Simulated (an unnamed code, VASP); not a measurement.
# DyN: VASP beside the unnamed code

One calculation is typed for both programs; each brings its own data sets and cutoff. How far apart do they land? The cell is taken from a series of VASP runs on this material, whose earlier steps may have relaxed, scaled or displaced it; both programs get it as it stands.

Program: the unnamed code. Level of theory: plane waves, with VASP 6.6.1 beside it; relaxation of cell and atoms at LDA. Results are calculated unless marked as measured.

In doubt: a part-filled 4f shell, where there is one, can sit in one of many states, so energies may not be the lowest and differences between runs may mislead; derivatives with an open 4f shell can jump between states, which bears on forces and vibrations.

## 1. The structure

The structure is cubic, space group Fm-3m (No. 225). The conventional cell has a = 4.768 Å, b = 4.768 Å, c = 4.768 Å, α = 90.00°, β = 90.00°, γ = 90.00°. Nearest to Dy lie 6 N at 2.38 Å. Nearest to N lie 6 Dy at 2.38 Å. Farther neighbours and most contacts between anions are not listed.

Coordinates:

```cif
data_structure
_symmetry_space_group_name_H-M 'Fm-3m'
_symmetry_Int_Tables_number 225
_cell_length_a 4.7684
_cell_length_b 4.7684
_cell_length_c 4.7684
_cell_angle_alpha 90.000
_cell_angle_beta 90.000
_cell_angle_gamma 90.000
_cell_volume 108.42
loop_
_atom_site_label
_atom_site_type_symbol
_atom_site_symmetry_multiplicity
_atom_site_Wyckoff_symbol
_atom_site_fract_x
_atom_site_fract_y
_atom_site_fract_z
_atom_site_occupancy
Dy1 Dy 4 a 0.00000 0.00000 0.00000 1
N1 N 4 b 0.50000 0.00000 0.00000 1
```

## 2. VASP: relaxation of cell and atoms, LDA

The relaxed volume is the usual yardstick between codes: its relative difference is about their pressure difference at one cell divided by the bulk modulus.

Lines of VASP's logs that name or quote its potential files are left out.

Contents of INCAR:

```
SYSTEM = DyN
PREC = Accurate
ENCUT = 520
EDIFF = 1E-06
NELM = 100
ISMEAR = 0
SIGMA = 0.03
LREAL = .FALSE.
ALGO = Normal
GGA = CA
NBANDS = 19
ISPIN = 2
MAGMOM = 5 0
LMAXMIX = 6
LORBIT = 11
LWAVE = .FALSE.
LCHARG = .FALSE.
KPAR = 4
IBRION = 2
NSW = 50
ISIF = 3
EDIFFG = -0.01
```

Contents of POSCAR:

```
DyN
1.0
    0.0000000000      2.3842194895      2.3842194895
    2.3842194895      0.0000000000      2.3842194895
    2.3842194895      2.3842194895      0.0000000000
Dy N
1 1
Direct
    0.0000000000      0.0000000000      0.0000000000
    0.5000000000      0.5000000000      0.5000000000
```

Contents of KPOINTS:

```
Automatic mesh
0
Gamma
8 8 8
0 0 0
```

Potentials, in the order of the species: Dy and N (PBE family, release 64).

Started as:

```bash
> mpirun -np 4 vasp_std
```

Numbers of over 12 decimals in the logs are rounded to 6 here.

The log of the run:

```text
[banner, memory and clock lines left out]
running    4 mpi-ranks, on    1 nodes
 distrk:  each k-point on    1 cores,    4 groups
 distr:  one band on    1 cores,    1 groups

 POSCAR found type information on POSCAR DyN
 POSCAR found :  2 types and       2 ions
|                                                                             |
|               ----> ADVICE to this user running VASP <----                  |
|                                                                             |
|     You enforced a specific xc type in the INCAR file but a different       |
|     [... a line on the potential file left out ...]
|     I HOPE YOU KNOW WHAT YOU ARE DOING!                                     |
|                                                                             |

 LDA part: xc-table for (Slater(with rela. corr.)+CA(PZ))
 , standard interpolation
 POSCAR, INCAR and KPOINTS ok, starting setup
 FFT: planning ... GRIDC
 FFT: planning ... GRID_SOFT
 FFT: planning ... GRID
 WAVECAR not read
 entering main loop
       N       E                     dE             d eps       ncg     rms          rms(c)
DAV:   1     0.124389480279E+03    0.12439E+03   -0.96160E+03  2799   0.737E+03
DAV:   2    -0.495206684965E+01   -0.12934E+03   -0.11812E+03  2835   0.438E+02
DAV:   3    -0.229550479399E+02   -0.18003E+02   -0.17255E+02  3213   0.143E+02
DAV:   4    -0.250502351686E+02   -0.20952E+01   -0.20690E+01  4311   0.354E+01
DAV:   5    -0.251441229997E+02   -0.93888E-01   -0.93533E-01  3776   0.894E+00    0.351E+01
DAV:   6    -0.607300173673E+02   -0.35586E+02   -0.14515E+02  2818   0.492E+02    0.519E+02
DAV:   7    -0.489399542606E+02    0.11790E+02   -0.66308E+00  3379   0.479E+01    0.477E+02
DAV:   8    -0.376564583319E+02    0.11283E+02   -0.20571E+00  4071   0.484E+01    0.303E+02
DAV:   9    -0.233077906583E+02    0.14349E+02   -0.29088E+02  2953   0.197E+02    0.128E+02
DAV:  10    -0.241564318624E+02   -0.84864E+00   -0.90236E+00  3428   0.187E+01    0.486E+01
DAV:  11    -0.235547970533E+02    0.60163E+00   -0.77874E-01  3975   0.136E+01    0.637E+01
DAV:  12    -0.230783413150E+02    0.47646E+00   -0.20542E-01  3882   0.131E+01    0.919E+01
DAV:  13    -0.229989417771E+02    0.79400E-01   -0.63283E-02  3987   0.205E+00    0.105E+02
DAV:  14    -0.230221803382E+02   -0.23239E-01   -0.85461E-03  3856   0.131E+00    0.118E+02
[...]
DAV:  57    -0.205468629728E+02    0.32798E-04   -0.27477E-04  2998   0.409E-01    0.624E-02
DAV:  58    -0.205468470636E+02    0.15909E-04   -0.23620E-04  3428   0.331E-01    0.628E-02
DAV:  59    -0.205468441220E+02    0.29416E-05   -0.15578E-05  2974   0.994E-02    0.707E-02
DAV:  60    -0.205468455195E+02   -0.13975E-05   -0.21756E-05  2141   0.134E-01    0.854E-02
DAV:  61    -0.205468423526E+02    0.31669E-05   -0.32052E-05  1747   0.136E-01    0.746E-02
DAV:  62    -0.205468438346E+02   -0.14820E-05   -0.10399E-05  1249   0.835E-02    0.725E-02
DAV:  63    -0.205468452285E+02   -0.13939E-05   -0.40057E-06  1492   0.442E-02    0.597E-02
DAV:  64    -0.205468455886E+02   -0.36016E-06   -0.57736E-07  1358   0.143E-02
   1 F= -.20546846E+02 E0= -.20543176E+02  d E =-.205468E+02  mag=     5.0350
[...]
2 F= -.20557267E+02 E0= -.20555794E+02  d E =-.104215E-01  mag=     5.0348
[...]
3 F= -.20558105E+02 E0= -.20556589E+02  d E =-.112599E-01  mag=     5.0354
[...]
4 F= -.20558134E+02 E0= -.20556622E+02  d E =-.112889E-01  mag=     5.0356
[...]
5 F= -.20558123E+02 E0= -.20556616E+02  d E =-.112772E-01  mag=     5.0354
 curvature:  -0.44 expect dE=-0.132E-03 dE for cont linesearch -0.132E-03
 ZBRENT: interpolating
 opt :   0.2388  next Energy=   -20.558148 (dE=-0.113E-01)
 bond charge predicted
       N       E                     dE             d eps       ncg     rms          rms(c)
DAV:   1    -0.205588012349E+02   -0.67771E-03   -0.51854E-03  3089   0.237E+00    0.121E+00
DAV:   2    -0.205592905304E+02   -0.48930E-03   -0.14330E-02  2506   0.654E+00    0.230E+00
DAV:   3    -0.205581389393E+02    0.11516E-02   -0.41800E-03  2660   0.384E+00    0.244E-01
DAV:   4    -0.205581542562E+02   -0.15317E-04   -0.13569E-04  4143   0.331E-01    0.557E-01
DAV:   5    -0.205581472802E+02    0.69761E-05   -0.19524E-05  3851   0.192E-01    0.557E-01
DAV:   6    -0.205581449595E+02    0.23207E-05   -0.92003E-06  2017   0.165E-01    0.387E-01
DAV:   7    -0.205581421931E+02    0.27664E-05   -0.39222E-05  2752   0.283E-01    0.246E-02
DAV:   8    -0.205581407942E+02    0.13988E-05   -0.14554E-05  3255   0.641E-02    0.107E-01
DAV:   9    -0.205581405041E+02    0.29011E-06   -0.10257E-06  1490   0.352E-02
   6 F= -.20558141E+02 E0= -.20556626E+02  d E =-.112949E-01  mag=     5.0350
 curvature:  -0.08 expect dE=-0.159E-05 dE for cont linesearch -0.159E-05
 trial: gam=-0.09171 g(F)=  0.750E-60 g(S)=  0.187E-04 ort = 0.183E-03 (trialstep = 0.848E+00)
 search vector abs. value=  0.195E-06
 reached required accuracy - stopping structural energy minimisation
```

OUTCAR, selected parts (step 2):

```text
ion  position               nearest neighbor table
   1  0.000  0.000  0.000-   2 2.38   2 2.38   2 2.38   2 2.38   2 2.38   2 2.38
   2  0.500  0.500  0.500-   1 2.38   1 2.38   1 2.38   1 2.38   1 2.38   1 2.38

  LATTYP: Found a face centered cubic cell.
 ALAT       =     4.7684389790

 Subroutine GETGRP returns: Found 48 space group operations
 (whereof 48 operations were pure point group operations)

The static configuration has the point symmetry O_h .

 Found     29 irreducible k-points:

   k-points           NKPTS =     29   k-points in BZ     NKDIM =     29   number of bands    NBANDS=     19

   dimension x,y,z NGX =    28 NGY =   28 NGZ =   28
   dimension x,y,z NGXF=    56 NGYF=   56 NGZF=   56

   ENCUT  =  520.0 eV  38.22 Ry    6.18 a.u.   6.27  6.27  6.27*2*pi/ulx,y,z

   NELECT =      25.0000    total number of electrons

 k-points in reciprocal lattice and weights: Automatic mesh
   0.00000000  0.00000000  0.00000000       0.002
   0.12500000  0.00000000  0.00000000       0.016
   0.25000000  0.00000000  0.00000000       0.016
   0.37500000  0.00000000  0.00000000       0.016
   0.50000000  0.00000000  0.00000000       0.008
   0.12500000  0.12500000  0.00000000       0.012
   0.25000000  0.12500000  0.00000000       0.047
   0.37500000  0.12500000  0.00000000       0.047
   0.50000000  0.12500000  0.00000000       0.047
[...]
-0.37500000  0.50000000  0.12500000       0.023
  -0.25000000  0.50000000  0.25000000       0.012

 average (electrostatic) potential at core
       1 -37.5801       2 -63.0633

 E-fermi :   4.1117

 spin component 1
 k-point     1 :       0.0000    0.0000    0.0000
  band No.  band energies     occupation
    ...
     11       0.9278      1.00000
     12       0.9278      1.00000
     13       4.0595      0.99307
     14       4.0595      0.99307
     15       4.0595      0.99306
     16       6.8386      0.00000
     17       6.8386      0.00000
     18       6.8386      0.00000
     19       8.2336      0.00000

 k-point     2 :       0.1250    0.0000    0.0000
  band No.  band energies     occupation
    ...
     11       0.9000      1.00000
     12       0.9287      1.00000
     13       3.0871      1.00000
     14       3.4042      1.00000
     15       3.4042      1.00000
     16       7.0674      0.00000
     17       7.3047      0.00000
     18       7.3047      0.00000
     19       9.1272      0.00000

 k-point     3 :       0.2500    0.0000    0.0000
  band No.  band energies     occupation
    ...
     11       0.8424      1.00000
     12       0.9310      1.00000
     13       1.5863      1.00000
     14       2.2848      1.00000
     15       2.2848      1.00000
     16       7.6479      0.00000
     17       8.4758      0.00000
     18       8.4758      0.00000
     19      10.7696      0.00000

 k-point     4 :       0.3750    0.0000    0.0000
  band No.  band energies     occupation
    ...
     11       0.7953      1.00000
     12       0.7953      1.00000
     13       0.9332      1.00000
     14       1.3732      1.00000
     15       1.3732      1.00000
     16       8.7612      0.00000
     17       9.9482      0.00000
     18       9.9482      0.00000
     19      11.7304      0.00000

 k-point     5 :       0.5000    0.0000    0.0000
  band No.  band energies     occupation
    ...
     11       0.7801      1.00000
     12       0.7801      1.00000
     13       0.9296      1.00000
     14       0.9296      1.00000
     15       0.9341      1.00000
     16       9.7418      0.00000
     17      10.7437      0.00000
     18      10.7437      0.00000
     19      11.4479      0.00000

 k-point     6 :       0.1250    0.1250    0.0000
  band No.  band energies     occupation
    ...
     11       0.9009      1.00000
     12       0.9036      1.00000
     13       2.4493      1.00000
     14       3.7067      1.00000
     15       3.7067      1.00000
     16       6.1282      0.00000
     17       7.9537      0.00000
     18       7.9537      0.00000
     19       8.7836      0.00000

  Total       -0.0160747     -0.0160747     -0.0160747      0.0000000      0.0000000      0.0000000
  in kB       -0.9527223     -0.9527223     -0.9527223      0.0000000      0.0000000      0.0000000
  external PRESSURE =      -0.9527223 kB  Pullay stress =       0.0000000 kB

  energy-cutoff  :      520.00
  volume of cell :       27.03
      direct lattice vectors                 reciprocal lattice vectors
    -0.000000000  2.382057909  2.382057909    -0.209902538  0.209902538  0.209902538
     2.382057909  0.000000000  2.382057909     0.209902538 -0.209902538  0.209902538
     2.382057909  2.382057909 -0.000000000     0.209902538  0.209902538 -0.209902538

 POSITION                                       TOTAL-FORCE (eV/Angst)
 -----------------------------------------------------------------------------------
      0.00000      0.00000      0.00000        -0.000000     -0.000000     -0.000000
      2.38206      2.38206      2.38206         0.000000      0.000000      0.000000
 -----------------------------------------------------------------------------------
    total drift:                               -0.000000      0.000000      0.000000

  FREE ENERGIE OF THE ION-ELECTRON SYSTEM (eV)
  ---------------------------------------------------
  free  energy   TOTEN  =       -20.5581405041 eV

  energy  without entropy=      -20.5551124398  energy(sigma->0) =      -20.55662647

 reached required accuracy - stopping structural energy minimisation

 total charge
# of ion       s       p       d       f       tot
--------------------------------------------------
    1        2.111   5.917   0.749   9.066  17.843
    2        1.239   2.415   0.000   0.000   3.655
--------------------------------------------------
tot          3.350   8.332   0.749   9.066  21.498

 magnetization (x)
# of ion       s       p       d       f       tot
--------------------------------------------------
    1        0.004  -0.038   0.025   4.878   4.870
    2        0.001   0.071   0.000   0.000   0.072
--------------------------------------------------
tot          0.005   0.034   0.025   4.878   4.942

[... 6 further parts left out ...]
```

Without U or exact exchange, f electrons of an open shell come out too delocalised. The PAW data sets were made with PBE, a small mismatch for LDA. The run keeps the 48 symmetry operations of its start, so it cannot find a distortion of lower symmetry.

(Part 1 of 2 ends here.)

[Lines on the potential files, build, host, timing and source positions are cut from VASP's logs without a mark.]

[Logs are printed without paths, hosts, clocks, repeated set-up lines and the standing remarks that a program may print on its own settings, such as how far it seeks lower states.]

[Hosts, paths, dates, database ids (printed as entryN), source tags and the programs' standing remarks are cut or masked in the printed files.]
